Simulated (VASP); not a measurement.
# HgPd (P4/mmm) in VASP: relaxation of the atoms with r2SCAN

Aim: the relaxation of the atoms of HgPd with r2SCAN.

Program: VASP 6.6.1. These are calculated values, not measurements. Logs are shortened: lines on timing, memory, paths and dates and some standing lists are left out, and cuts for length are marked.

## (1) The cell of the first run

Symmetry: P4/mmm, No. 123, tetragonal system. The conventional cell has a = 3.020 Å, b = 3.020 Å, c = 3.688 Å, α = 90.00°, β = 90.00°, γ = 90.00°. Within 3.7 Å of Hg (site symmetry 4/mmm) lie 8 Pd at 2.82 Å and 6 Hg at 3.02 to 3.69 Å. Within 3.7 Å of Pd (site symmetry 4/mmm) lie 8 Hg at 2.82 Å and 6 Pd at 3.02 to 3.69 Å.

## (2) Relaxation of the atoms, r2SCAN

File POSCAR:

```
HgPd
1.0
    3.0200256900      0.0000000000      0.0000000000
    0.0000000000      3.0200256900      0.0000000000
    0.0000000000      0.0000000000      3.6881435700
Hg Pd
1 1
Direct
    0.0000000000      0.0000000000      0.0000000000
    0.5000000000      0.5000000000      0.5000000000
```

File INCAR.step1:

```
PREC = Accurate
ENCUT = 520
ISMEAR = -1
SIGMA = 0.1
LREAL = False
LASPH = True
NELM = 80
GGA = PE
ALGO = Normal
EDIFF = 1E-4
LWAVE = True
LCHARG = False
```

File INCAR.step2:

```
PREC = Accurate
ENCUT = 520
EDIFF = 1E-6
ISMEAR = -1
SIGMA = 0.1
LREAL = False
LASPH = True
NELM = 80
ALGO = Normal
ISIF = 2
LWAVE = False
LCHARG = False
METAGGA = R2SCAN
LMIXTAU = True
IBRION = 2
NSW = 50
EDIFFG = -0.01
ISTART = 1
```

File KPOINTS:

```
regular mesh
0
Gamma
  11 11 9
```

Potentials or basis: VASP PAW PBE potentials, release 64 (Hg, Pd).

On the command line:

```bash
> cat potpaw_PBE.64/Hg/POTCAR potpaw_PBE.64/Pd/POTCAR > POTCAR
> cp INCAR.step1 INCAR
> mpirun -np 1 vasp_std > vasp.out
> cp INCAR.step2 INCAR
> mpirun -np 1 vasp_std > vasp.out
```

OUTCAR:

```text
PREC = Accurate
   ENCUT = 520
   EDIFF = 1E-6
   ISMEAR = -1
   LREAL = False
   LASPH = True
   NELM = 80
   ISIF = 2
   METAGGA = R2SCAN
   IBRION = 2
   NSW = 50
   EDIFFG = -0.01
   ISTART = 1

 ion  position               nearest neighbor table
   1  0.000  0.000  0.000-   2 2.82   2 2.82   2 2.82   2 2.82   2 2.82   2 2.82   2 2.82   2 2.82

   2  0.500  0.500  0.500-   1 2.82   1 2.82   1 2.82   1 2.82   1 2.82   1 2.82   1 2.82   1 2.82

  LATTYP: Found a simple tetragonal cell.
 ALAT       =     3.0200256900
 C/A-ratio  =     1.2212292042

  Lattice vectors:

 A1 = (   3.0200256900,   0.0000000000,   0.0000000000)
 A2 = (   0.0000000000,   3.0200256900,   0.0000000000)
 A3 = (   0.0000000000,   0.0000000000,   3.6881435700)

Analysis of symmetry for initial positions (statically):
=====================================================================
 Subroutine PRICEL returns:
 Original cell was already a primitive cell.

 Routine SETGRP: Setting up the symmetry group for a
 simple tetragonal supercell.

 Subroutine GETGRP returns: Found 16 space group operations
 (whereof 16 operations were pure point group operations)
 out of a pool of 16 trial point group operations.

The static configuration has the point symmetry D_4h.

Analysis of symmetry for dynamics (positions and initial velocities):
=====================================================================
 Subroutine PRICEL returns:
 Original cell was already a primitive cell.

 Routine SETGRP: Setting up the symmetry group for a
 simple tetragonal supercell.

 Subroutine GETGRP returns: Found 16 space group operations
 (whereof 16 operations were pure point group operations)
 out of a pool of 16 trial point group operations.

The dynamic configuration has the point symmetry D_4h.

 Subroutine INISYM returns: Found 16 space group operations
 (whereof 16 operations are pure point group operations),
 and found     1 'primitive' translations

----------------------------------------------------------------------------------------

                                     Primitive cell

  volume of cell :      33.6379

  direct lattice vectors                    reciprocal lattice vectors
     3.020025690  0.000000000  0.000000000     0.331123011  0.000000000  0.000000000
     0.000000000  3.020025690  0.000000000     0.000000000  0.331123011  0.000000000
     0.000000000  0.000000000  3.688143570     0.000000000  0.000000000  0.271139119

  length of vectors
     3.020025690  3.020025690  3.688143570     0.331123011  0.331123011  0.271139119

  position of ions in fractional coordinates (direct lattice)
     0.000000000  0.000000000  0.000000000
     0.500000000  0.500000000  0.500000000

  ion indices of the primitive-cell ions
   primitive index   ion index
                 1           1
                 2           2

----------------------------------------------------------------------------------------

 KPOINTS: regular mesh

Automatic generation of k-mesh.
 Grid dimensions read from file:
 generate k-points for:   11   11    9

 Generating k-lattice:

  Cartesian coordinates                     Fractional coordinates (reciprocal lattice)
     0.030102092  0.000000000  0.000000000     0.090909091  0.000000000  0.000000000
     0.000000000  0.030102092  0.000000000     0.000000000  0.090909091  0.000000000
     0.000000000  0.000000000  0.030126569     0.000000000  0.000000000  0.111111111

  Length of vectors
     0.030102092  0.030102092  0.030126569

  Shift w.r.t. Gamma in fractional coordinates (k-lattice)
     0.000000000  0.000000000  0.000000000

 Subroutine IBZKPT returns following result:
 ===========================================

 Found    105 irreducible k-points:

 Following reciprocal coordinates:
            Coordinates               Weight
  0.000000  0.000000  0.000000      1.000000
  0.090909  0.000000  0.000000      4.000000
  0.181818  0.000000  0.000000      4.000000
  0.272727  0.000000  0.000000      4.000000
  0.363636  0.000000  0.000000      4.000000
  0.454545  0.000000  0.000000      4.000000
[... 16 lines left out ...]
  0.090909  0.000000  0.111111      8.000000
  0.181818  0.000000  0.111111      8.000000
 [... further k-points ...]
   k-points           NKPTS =    105   k-points in BZ     NKDIM =    105   number of bands    NBANDS=     15
   number of dos      NEDOS =    301   number of ions     NIONS =      2
   total plane-waves  NPLWV =  16128
   dimension x,y,z NGX =    24 NGY =   24 NGZ =   28
   dimension x,y,z NGXF=    48 NGYF=   48 NGZF=   56
   ions per type =               1   1
   NGX,Y,Z   is equivalent  to a cutoff of  13.21, 13.21, 12.62 a.u.
   NGXF,Y,Z  is equivalent  to a cutoff of  26.42, 26.42, 25.24 a.u.
 SYSTEM =  unknown system
   PREC   = accura    normal or accurate (medium, high low for compatibility)
   ISTART =      1    job   : 0-new  1-cont  2-samecut
   ICHARG =      0    charge: 1-file 2-atom 10-const
   ISPIN  =      1    spin polarized calculation?
   LNONCOLLINEAR =      F non collinear calculations
   LSORBIT =      F    spin-orbit coupling
   LASPH  =      T    aspherical Exc in radial PAW
   ENCUT  =  520.0 eV  38.22 Ry    6.18 a.u.   5.62  5.62  6.86*2*pi/ulx,y,z
   NELM   =     80;   NELMIN=  2; NELMDL=  0     # of ELM steps
   EDIFF  = 0.1E-05   stopping-criterion for ELM
   LREAL  =      F    real-space projection
   EDIFFG = -.1E-01   stopping-criterion for IOM
   NSW    =     50    number of steps for IOM
   IBRION =      2    ionic relax: 0-MD 1-quasi-New 2-CG
   NFREE  =      1    steps in history (QN), initial steepest desc. (CG)
   ISIF   =      2    stress and relaxation
   ISYM   =      2    0-nonsym 1-usesym 2-fastsym
   POTIM  = 0.5000    time-step for ionic-motion
   TEBEG  =    0.0;   TEEND  =   0.0 temperature during run
   PSTRESS=    0.0 pullay stress
   NELECT =      22.0000    total number of electrons
   NUPDOWN=      -1.0000    fix difference up-down
   EMIN   =  10.00;   EMAX   =-10.00  energy-range for DOS
   EFERMI =   0.00;   METHOD = LEGACY
   ISMEAR =    -1;   SIGMA  =   0.10  broadening in eV -4-tet -1-fermi 0-gaus
   EFERMI_NEDOS =   21; number of points for ismear=-14 and -15
   IALGO  =     38    algorithm
   IMIX   =      4    mixing-type and parameters
     AMIX     =   0.40;   BMIX     =  1.00
     AMIX_MAG =   1.60;   BMIX_MAG =  1.00
  volume/ion in A,a.u.               =      16.82       113.50
  Fermi-wavevector in a.u.,A,eV,Ry     =   1.421039  2.685375 27.474954  2.019352
  Thomas-Fermi vector in A             =   2.541891
   LORBIT       =      0    0 simple, 1 ext, 2 COOP (PROOUT), +10 PAW based schemes
   METAGGA = R2SCAN    functional components
   LHFCALC =     F    Hartree Fock is set to
   AEXX    =    0.0000 exact exchange contribution
   IVDW    =     0    specifies the selected vdW correction
   LEPSILON=     F    determine dielectric tensor
   LRPA    =     F    only Hartree local field effects (RPA)
 conjugate gradient relaxation of ions
 non-spin polarized calculation
  energy-cutoff  :      520.00
  volume of cell :       33.64
 maximum number of plane-waves:       916
 NGX is ok and might be reduce to    24
   NGX = 11   NGY = 11   NGZ = 13

 number of electron      21.9999999 magnetization

 Free energy of the ion-electron system (eV)
  ---------------------------------------------------
  ext. energy  EPLUGINS =         0.00000000
  ---------------------------------------------------
  free energy    TOTEN  =       -72.67496587 eV

  energy without entropy =      -72.65909371  energy(sigma->0) =      -72.66702979

 E-fermi :   7.0261     XC(G=0): -13.4732

 val. band max:        7.0072840000   @ k =   0.1818   0.0909   0.3333
 cond. band min:       7.0525104327   @ k =   0.0000   0.0000   0.2222
 fundamental gap:      0.0452264327
 Fermi energy:         7.0260914870

 k-point     1 :       0.0000    0.0000    0.0000
  band No.  band energies     occupation
      1      -3.0975      2.00000
      2      -2.1219      2.00000
      3      -1.7761      2.00000
      4      -0.4688      2.00000
      5      -0.4688      2.00000
      6       0.0184      2.00000
      7       3.4427      2.00000
      8       4.0598      2.00000
      9       5.3545      2.00000
     10       5.3545      2.00000
     11       5.4806      2.00000
     12       9.8821      0.00000
     13      15.6597      0.00000
     14      15.6597      0.00000
     15      15.9604      0.00000

 k-point     2 :       0.0909    0.0000    0.0000
  band No.  band energies     occupation
      1      -2.9227      2.00000
      2      -2.0393      2.00000
      3      -1.7155      2.00000
      4      -0.5236      2.00000
      5      -0.4433      2.00000
      6      -0.0322      2.00000
      7       3.4899      2.00000
      8       4.0615      2.00000
      9       5.0840      2.00000
     10       5.3205      2.00000
     11       5.3745      2.00000
     12      10.3721      0.00000
     13      14.2286      0.00000
     14      15.9973      0.00000
     15      16.4233      0.00000

 k-point     3 :       0.1818    0.0000    0.0000
  band No.  band energies     occupation
      1      -2.4798      2.00000
      2      -1.7556      2.00000
      3      -1.5287      2.00000
      4      -0.6682      2.00000
      5      -0.3734      2.00000
      6      -0.1657      2.00000
      7       3.5515      2.00000
      8       4.1225      2.00000
      9       4.5194      2.00000
     10       5.1091      2.00000
     11       5.2276      2.00000
     12      11.5881      0.00000
     13      12.0774      0.00000
     14      16.5516      0.00000
     15      16.9494      0.00000
[... 343 lines left out ...]
 k-point    23 :       0.0909    0.0000    0.1111
  band No.  band energies     occupation
      1      -2.7948      2.00000
      2      -2.0141      2.00000
      3      -1.6176      2.00000
      4      -0.5107      2.00000
      5      -0.4383      2.00000
      6      -0.0218      2.00000
      7       3.4459      2.00000
      8       4.0048      2.00000
      9       4.9640      2.00000
     10       5.1664      2.00000
     11       5.4202      2.00000
     12       9.3235      0.00000
     13      14.6589      0.00000
     14      16.3259      0.00000
     15      17.6436      0.00000

 k-point    24 :       0.1818    0.0000    0.1111
  band No.  band energies     occupation
      1      -2.3935      2.00000
      2      -1.7086      2.00000
      3      -1.4489      2.00000
      4      -0.6452      2.00000
      5      -0.3960      2.00000
      6      -0.1502      2.00000
      7       3.5242      2.00000
      8       4.0792      2.00000
      9       4.4198      2.00000
     10       4.9782      2.00000
     11       5.3176      2.00000
     12      10.4086      0.00000
     13      12.4077      0.00000
     14      17.2201      0.00000
     15      17.9350      0.00000

 [... further k-points ...]

------------------------ aborting loop because EDIFF is reached ----------------------------------------

  FORCE on cell =-STRESS in cart. coord.  units (eV):
  Direction    XX          YY          ZZ          XY          YZ          ZX
  --------------------------------------------------------------------------------------
  -------------------------------------------------------------------------------------
  Total        1.5092398      1.5092398      1.6313952      0.0000000      0.0000000      0.0000000
  in kB       71.8852439     71.8852439     77.7035179      0.0000000      0.0000000      0.0000000
  external PRESSURE =      73.8246686 kB  Pullay stress =       0.0000000 kB

 VOLUME and BASIS-vectors are now :
 -----------------------------------------------------------------------------
  energy-cutoff  :      520.00
  volume of cell :       33.64
      direct lattice vectors                 reciprocal lattice vectors
     3.020025690  0.000000000  0.000000000     0.331123011  0.000000000  0.000000000
     0.000000000  3.020025690  0.000000000     0.000000000  0.331123011  0.000000000
     0.000000000  0.000000000  3.688143570     0.000000000  0.000000000  0.271139119

 POSITION                                       TOTAL-FORCE (eV/Angst)
 -----------------------------------------------------------------------------------
      0.00000      0.00000      0.00000         0.000000      0.000000      0.000000
      1.51001      1.51001      1.84407         0.000000      0.000000      0.000000
 -----------------------------------------------------------------------------------
    total drift:                                0.000000      0.000000     -0.000000

  FREE ENERGIE OF THE ION-ELECTRON SYSTEM (eV)
  ---------------------------------------------------
  free  energy   TOTEN  =       -72.6749658708 eV

  energy  without entropy=      -72.6590937087  energy(sigma->0) =      -72.66702979

 reached required accuracy - stopping structural energy minimisation
```

It took 2.6 min on 1 thread of Intel Xeon 8259CL, shared host; peak memory 0.17 GiB.

What came out:

```yaml
Free_energy: -72.6750 eV
Pressure_after_relaxing: 7.4 GPa
Band_gap_on_the_k_mesh: zero (bands 11 and 12 overlap by 3.55 eV)
```

Final structure:
```
Hg Pd
1.0
     3.02003    0.00000    0.00000
     0.00000    3.02003    0.00000
     0.00000    0.00000    3.68814
Hg Pd
1 1
Direct
  0.00000 0.00000 0.00000
  0.50000 0.50000 0.50000
```

Caveat: the PAW data sets were made with another functional, which shifts forces and pressure a little; spin-orbit coupling is left out, which moves the levels of the heavy elements.

The gap in the log of VASP goes by the Fermi energy; the results here count the filled bands.